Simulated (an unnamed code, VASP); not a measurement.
# Cross-check of KAsO3 (P-1) between VASP and the unnamed code

Wanted: the spread between two codes on one cell, functional and k mesh. Of the first pair: The structure shown is the start of the unnamed-code relaxation below; VASP solves that cell, so the two are compared at the walk's first step.

Program: the unnamed code. Level of theory: plane waves, with VASP 6.6.1 beside it; LDA. Results are calculated unless marked as measured.

**1. The starting structure**

The cell holds 30 atoms: 6 K, 6 As and 18 O. Its edges and angles: a = 7.560 Å, b = 7.563 Å, c = 10.320 Å, α = 85.7°, β = 68.8°, γ = 73.1°.

**2. The unnamed code: relaxation, LDA**

The unnamed code runs on its default PAW (the set named soft_2) files.

The two programs are compared at the cell with which this relaxation starts, whose forces are those of its first step.

input.yaml

```yaml
crystal:
  lattice:
    - [7.5598423, 0.0, 0.0]
    - [2.193807, 7.2382187, 0.0]
    - [3.7401688, -0.3306067, 9.6122018]
  atoms:
    - { symbol: K, position: [0.09017061, 0.89503881, 0.16200235] }
    - { symbol: K, position: [0.90982939, 0.10496119, 0.83799765] }
    - { symbol: K, position: [0.24603846, 0.76208894, 0.49693541] }
    - { symbol: K, position: [0.75396154, 0.23791106, 0.50306459] }
    - { symbol: K, position: [0.72584288, 0.54014917, 0.16493002] }
    - { symbol: K, position: [0.27415712, 0.45985083, 0.83506998] }
    - { symbol: As, position: [0.52860085, 0.01900528, 0.19915379] }
    - { symbol: As, position: [0.47139915, 0.98099472, 0.80084621] }
    - { symbol: As, position: [0.27122148, 0.26385212, 0.47541505] }
    - { symbol: As, position: [0.72877852, 0.73614788, 0.52458495] }
    - { symbol: As, position: [0.16873972, 0.359011, 0.20520056] }
    - { symbol: As, position: [0.83126028, 0.640989, 0.79479944] }
    - { symbol: O, position: [0.40759841, 0.8609142, 0.23534021] }
    - { symbol: O, position: [0.59240159, 0.1390858, 0.76465979] }
    - { symbol: O, position: [0.76453212, 0.96073254, 0.10175362] }
    - { symbol: O, position: [0.23546788, 0.03926746, 0.89824638] }
    - { symbol: O, position: [0.50173326, 0.12720369, 0.35619357] }
    - { symbol: O, position: [0.49826674, 0.87279631, 0.64380643] }
    - { symbol: O, position: [0.4112174, 0.21207857, 0.12022127] }
    - { symbol: O, position: [0.5887826, 0.78792143, 0.87977873] }
    - { symbol: O, position: [0.11479613, 0.14006682, 0.54323503] }
    - { symbol: O, position: [0.88520387, 0.85993318, 0.45676497] }
    - { symbol: O, position: [0.3337215, 0.38207932, 0.57093133] }
    - { symbol: O, position: [0.6662785, 0.61792068, 0.42906867] }
    - { symbol: O, position: [0.19389514, 0.42764369, 0.35776192] }
    - { symbol: O, position: [0.80610486, 0.57235631, 0.64223808] }
    - { symbol: O, position: [0.99989411, 0.24670372, 0.24483623] }
    - { symbol: O, position: [0.00010589, 0.75329628, 0.75516377] }
    - { symbol: O, position: [0.14304211, 0.54085575, 0.10822851] }
    - { symbol: O, position: [0.85695789, 0.45914425, 0.89177149] }
basis:
  ecutwfc: 420
  xc_grid: 2
hamiltonian:
  xc: lda
kpoints:
  mp_grid: { grid: [4, 4, 3] }
scf:
  occupations: { method: fermi_dirac, width: 0.01 }
  max_iter: 150
output:
  forces: true
  stress: true
relax:
  f_tol: 0.01
  max_steps: 60
  cell: {}
checkpoint:
  write: "../lda.run"
  compress: false
  write_wavefunctions: false
  write_every: 100000
```

On the command line:

```console
> dft run input.yaml --threads 4 --pin off --max-ram 5652MiB --backend cpu --events-out ev --progress --plain --runs-dir out
```

Numbers of over 12 decimals in the logs are rounded to 6 here.

Output:

```text
Engine: dft, aarch64-unknown-linux-gnu
Pseudopotentials: kind: paw
Pseudopotential: K, paw, valence charge 9, recommended cutoff 420 eV (normal), K.paw
Pseudopotential: As, paw, valence charge 15, recommended cutoff 420 eV (normal), As.paw
Pseudopotential: O, paw, valence charge 6, recommended cutoff 420 eV (normal), O.paw
Functional definition: SPW92
  exchange = slater_x
  correlation = pw_c
Crystal: 30 atoms, lattice volume = 525.978 Å³
Basis set: ecut = 420 eV, 10297 PW (Γ), exchange–correlation on 108×108×144 points (8 copies of the dense FFT grid, shifted against one another)
Bands: 156, of which v1, the nominal top of the filled ones, is band 126 counted from 1 (125 counted from 0)
Symmetry: 2 space group operations
Space group: P-1 (ITA 2), of the structure as read, at distance tolerance 8.1e-5 Å
k-points: 26 of 48
Non-local potential: K, projectors of the file, l = 0: 3, l = 1: 2, l = 2: 2
Non-local potential: As, projectors of the file, l = 0: 2, l = 1: 2, l = 2: 3, l = 3: 1
Non-local potential: O, projectors of the file, l = 0: 2, l = 1: 2, l = 2: 1
PAW form: soft (Blöchl's): semilocal exchange-correlation on the pseudo side does not see the compensation charge
PAW frozen core: K, regenerated for the run's functional, and the local potential with it (the file was generated under x = pbe(κ = 0.804, μ = 0.219515), c = pbe(β = 0.066725))
PAW frozen core: As, regenerated for the run's functional, and the local potential with it (the file was generated under x = pbe(κ = 0.804, μ = 0.219515), c = pbe(β = 0.066725))
PAW frozen core: O, regenerated for the run's functional, and the local potential with it (the file was generated under x = pbe(κ = 0.804, μ = 0.219515), c = pbe(β = 0.066725))
PAW one-centre angular grid: K, 110 points (default); XC on 64 Gauss nodes
PAW one-centre angular grid: As, 590 points (default); XC on 64 Gauss nodes
PAW one-centre angular grid: O, 110 points (default); XC on 64 Gauss nodes
Initial density: superposition of atomic densities (neutral atoms: chi_scale 0, normalization atom), corrected by the library's trained network
Initial wavefunctions: pseudopotential atomic-orbital guess
Functional: x = slater, c = lda
SCF iter   1: F=—  HF=-47614.617654 eV  |F-HF|=—  |Δ(HF+E_count)|=         —  Δρ=1.26e-2  dr2=7.72e-1  ethr=1.77e-3  ⟨swp⟩=6.0  Hψ=16467  notcnv=0  defer=146
preconditioner: auto → Resta (q_TF=auto, 2.413 Å⁻¹)  ε∞=3.3  [insulator: Δε(μ)=3.145 eV  Ē_g=14.472 eV  σ=0.010 eV  W_gap=1.00  n_scr=118 (ndim 8)  ℏωp=21.7 eV  f_vac=0.207  D(μ)=0.00/eV (n_scr^D=0)  ε∞_Penn≈3.3]
SCF iter   2: F=—  HF=-47614.419948 eV  |F-HF|=—  |Δ(HF+E_count)|=   1.98e-1  Δρ=4.16e-3  dr2=5.00e-2  ethr=3.07e-4  ⟨swp⟩=3.0  Hψ=7204  notcnv=0  defer=624
SCF iter   3: F=—  HF=-47614.407478 eV  |F-HF|=—  |Δ(HF+E_count)|=   1.25e-2  Δρ=1.86e-3  dr2=1.46e-2  ethr=1.98e-5  ⟨swp⟩=3.0  Hψ=5771  notcnv=0  defer=624
SCF iter   4: F=—  HF=-47614.405475 eV  |F-HF|=—  |Δ(HF+E_count)|=   2.00e-3  Δρ=1.23e-3  dr2=7.21e-3  ethr=5.81e-6  ⟨swp⟩=3.0  Hψ=5103  notcnv=0  defer=624
SCF iter   5: F=—  HF=-47614.403769 eV  |F-HF|=—  |Δ(HF+E_count)|=   1.71e-3  Δρ=2.26e-4  dr2=3.79e-4  ethr=2.86e-6  ⟨swp⟩=2.0  Hψ=4992  notcnv=0  defer=624
SCF iter   6: F=—  HF=-47614.403763 eV  |F-HF|=—  |Δ(HF+E_count)|=   6.06e-6  Δρ=9.51e-5  dr2=4.88e-5  ethr=1.50e-7  ⟨swp⟩=2.8  Hψ=6753  notcnv=0  defer=624
SCF iter   7: F=—  HF=-47614.403790 eV  |F-HF|=—  |Δ(HF+E_count)|=   2.72e-5  Δρ=5.82e-5  dr2=1.58e-5  ethr=1.94e-8  ⟨swp⟩=2.0  Hψ=5561  notcnv=0  defer=624
SCF iter   8: F=—  HF=-47614.403790 eV  |F-HF|=—  |Δ(HF+E_count)|=   1.56e-7  Δρ=1.12e-5  dr2=7.07e-7  ethr=6.25e-9  ⟨swp⟩=2.0  Hψ=5456  notcnv=0  defer=624
SCF iter   9: F=-47614.403790 eV  HF=-47614.403790 eV  |F-HF|=3.70e-8  |Δ(HF+E_count)|=   6.78e-7  Δρ=3.55e-6  dr2=8.21e-8  ethr=3.97e-11  ⟨swp⟩=4.0  Hψ=12557  notcnv=0
SCF 1 converged in 9 iterations: F = -47614.403790 eV  dr2 = 8.21e-8
  greatest PAW one-centre occupation: 1.000 electrons in one spin orbital (limit 2), on the As atom at site 11 (counted from 0), in its partial waves of l = 2
relax step   1: F+E_penalty+E_count = -47614.40379031 eV  Δ(F+E_penalty+E_count) = +0.000e0 eV  max|allowed force component| = 2.900e-1 eV/Å  Δτ_max = 0.0000 Å  P = -2.856 GPa  Ω = 525.978 Å³  (9 SCF iters, dr2 threshold 1.00e-7 eV, accepted)
[...]
relax step  13: F+E_penalty+E_count = -47614.68323386 eV  Δ(F+E_penalty+E_count) = -3.095e-3 eV  max|allowed force component| = 5.701e-3 eV/Å  Δτ_max = 0.0147 Å  P = -0.002 GPa  Ω = 489.275 Å³  energy of the carried Pulay correction = +2.848e-3 eV  (9 SCF iters, dr2 threshold 7.21e-9 eV, accepted)
[...]
relax step  14: F+E_penalty+E_count = -47614.68033050 eV  Δ(F+E_penalty+E_count) = +2.903e-3 eV  max|allowed force component| = 5.579e-3 eV/Å  Δτ_max = 0.0000 Å  P = -0.004 GPa  Ω = 489.275 Å³  stress off target by 2.04e-2 GPa  SCF on the basis re-selected at this cell (its energy is not comparable with the rows above)  (5 SCF iters)
basis re-selected at this cell: Δ(F+E_penalty+E_count) = +2.903e-3 eV, ΔP = -0.003 GPa vs the last step (what re-selecting the basis moved, of the pressure what is left beyond the Pulay correction that the steps carried, after the strain that the cell walked since its last selection, with what the two solves' SCF thresholds leave and, on support functions, any second-order correction that the steps lacked; it is no m [...]
SCF converged after 5 iterations
Free energy (F): -47614.680331 eV
Harris-Foulkes:  -47614.680331 eV  (|F-HF|=2.91e-11)
Internal energy: -47614.680331 eV  (E = F + TS)
E sigma→0 (E₀):  -47614.680331 eV
Fermi energy:    4.723831 eV
--- Per-component energies (eV) ---
  E_band       = -2952.485030
  E_kinetic    = 5282.675455
  E_local      = -27819.086694  (includes V_loc(G=0)·N_el)
  E_nonlocal   = -2957.452985
  E_hartree    = 12609.414890
  E_xc         = -2565.965389
  E_vxc        = -3125.060708  (∫ρ·V_xc dr)
  E_paw        = -17668.711018  (= ΣΔE_a)
  E_vpaw       = 447.565734  (= ΣTr[D̂ρ^β])
  E_aug_tail   = 0.044335  (compensation charges beyond the density's cutoff)
  E_ewald      = -14511.339892
  E_core_change = 15.740967  (= ΣΔE_core)
  E_smearing   = -0.000000  (= −TS)
  E_closure    = -0.000000  (closes the sum)
  Σ components = -47614.680331   (vs F -47614.680331, Δ=0.00e0)
--- Forces (eV/Å), atoms counted from 1 ---
  atom   1  K      0.00025726     0.00006762    -0.00086594
  atom   2  K     -0.00025726    -0.00006762     0.00086594
  atom   3  K      0.00065952    -0.00171674     0.00130363
  atom   4  K     -0.00065952     0.00171674    -0.00130363
  atom   5  K      0.00052603    -0.00045527     0.00289863
  atom   6  K     -0.00052603     0.00045527    -0.00289863
  atom   7  As     0.00359072     0.00288728     0.00185954
  atom   8  As    -0.00359072    -0.00288728    -0.00185954
  atom   9  As     0.00232610     0.00557946    -0.00046564
  atom  10  As    -0.00232610    -0.00557946     0.00046564
  atom  11  As     0.00058141     0.00110142     0.00245638
  atom  12  As    -0.00058141    -0.00110142    -0.00245638
  atom  13  O     -0.00145545    -0.00016137    -0.00003160
  atom  14  O      0.00145545     0.00016137     0.00003160
  atom  15  O     -0.00113208    -0.00003659    -0.00138736
  atom  16  O      0.00113208     0.00003659     0.00138736
  atom  17  O     -0.00104941    -0.00161107    -0.00096752
  atom  18  O      0.00104941     0.00161107     0.00096752
  atom  19  O     -0.00098227    -0.00298757     0.00009550
  atom  20  O      0.00098227     0.00298757    -0.00009550
  atom  21  O     -0.00176114    -0.00294098     0.00018689
  atom  22  O      0.00176114     0.00294098    -0.00018689
  atom  23  O     -0.00245566    -0.00230947    -0.00156895
  atom  24  O      0.00245566     0.00230947     0.00156895
  atom  25  O      0.00156458    -0.00242730     0.00113357
  atom  26  O     -0.00156458     0.00242730    -0.00113357
  atom  27  O      0.00129487    -0.00087544    -0.00058649
  atom  28  O     -0.00129487     0.00087544     0.00058649
  atom  29  O     -0.00105275    -0.00118696    -0.00098165
  atom  30  O      0.00105275     0.00118696     0.00098165
  max |Σ_I F_I| component: 0.00e0 eV/Å
--- Stress (GPa, compression-positive) ---
       -0.005347       0.001671       0.007909
        0.001671      -0.004508      -0.013442
        0.007909      -0.013442      -0.003119
  P = ⅓ Tr σ = -0.0043 GPa (-0.043 kbar)
--- Relaxed structure (11 steps of the walk, 11 accepted, 3 SCFs on fresh bases) ---
  F+E_penalty+E_count = -47614.68033050 eV   max|allowed force component| = 5.579e-3 eV/Å   (the final SCF, on the basis selected at the relaxed cell)
  cell:  # Å, volume = 489.2749 Å³
    - [7.397915, 0.018586, 0.020773]
    - [2.164612, 7.055054, -0.019936]
    - [3.685656, -0.347279, 9.393292]
  atoms:
    - { symbol: K, position: [0.089218, 0.896236, 0.160835] }
    - { symbol: K, position: [0.910782, 0.103764, 0.839165] }
    - { symbol: K, position: [0.245312, 0.757932, 0.495323] }
    - { symbol: K, position: [0.754688, 0.242068, 0.504677] }
    - { symbol: K, position: [0.732291, 0.539336, 0.162571] }
    - { symbol: K, position: [0.267709, 0.460664, 0.837429] }
    - { symbol: As, position: [0.531620, 0.00823813, 0.196863] }
    - { symbol: As, position: [0.468380, 0.991762, 0.803137] }
    - { symbol: As, position: [0.271733, 0.259162, 0.479005] }
    - { symbol: As, position: [0.728267, 0.740838, 0.520995] }
    - { symbol: As, position: [0.168710, 0.358490, 0.205005] }
    - { symbol: As, position: [0.831290, 0.641510, 0.794995] }
    - { symbol: O, position: [0.403268, 0.852522, 0.234667] }
    - { symbol: O, position: [0.596732, 0.147478, 0.765333] }
    - { symbol: O, position: [0.771950, 0.941383, 0.096677] }
    - { symbol: O, position: [0.228050, 0.058617, 0.903323] }
    - { symbol: O, position: [0.507362, 0.117142, 0.356814] }
    - { symbol: O, position: [0.492638, 0.882858, 0.643186] }
    - { symbol: O, position: [0.416886, 0.207868, 0.116421] }
    - { symbol: O, position: [0.583114, 0.792132, 0.883579] }
    - { symbol: O, position: [0.110815, 0.135882, 0.547596] }
    - { symbol: O, position: [0.889185, 0.864118, 0.452404] }
    - { symbol: O, position: [0.336246, 0.379110, 0.575254] }
    - { symbol: O, position: [0.663754, 0.620890, 0.424746] }
    - { symbol: O, position: [0.193786, 0.428607, 0.360268] }
    - { symbol: O, position: [0.806214, 0.571393, 0.639732] }
    - { symbol: O, position: [0.996973, 0.245208, 0.245877] }
    - { symbol: O, position: [0.00302704, 0.754792, 0.754123] }
    - { symbol: O, position: [0.140879, 0.543730, 0.107468] }
    - { symbol: O, position: [0.859121, 0.456270, 0.892532] }
```

Elapsed: 9.6 min, on 4 threads of Arm Neoverse V1, shared host; peak memory 2.7 GiB.

(Part 1 of 3 ends here.)

[Lines on the potential files, build, host, timing and source positions are cut from VASP's logs without a mark.]

[Logs are printed without paths, hosts, clocks, repeated set-up lines and the standing remarks that a program may print on its own settings, such as how far it seeks lower states.]

[Hosts, paths, dates, database ids (printed as entryN), source tags and the programs' standing remarks are cut or masked in the printed files.]

[VASP runs that did not converge can be left out without a line of their own.]
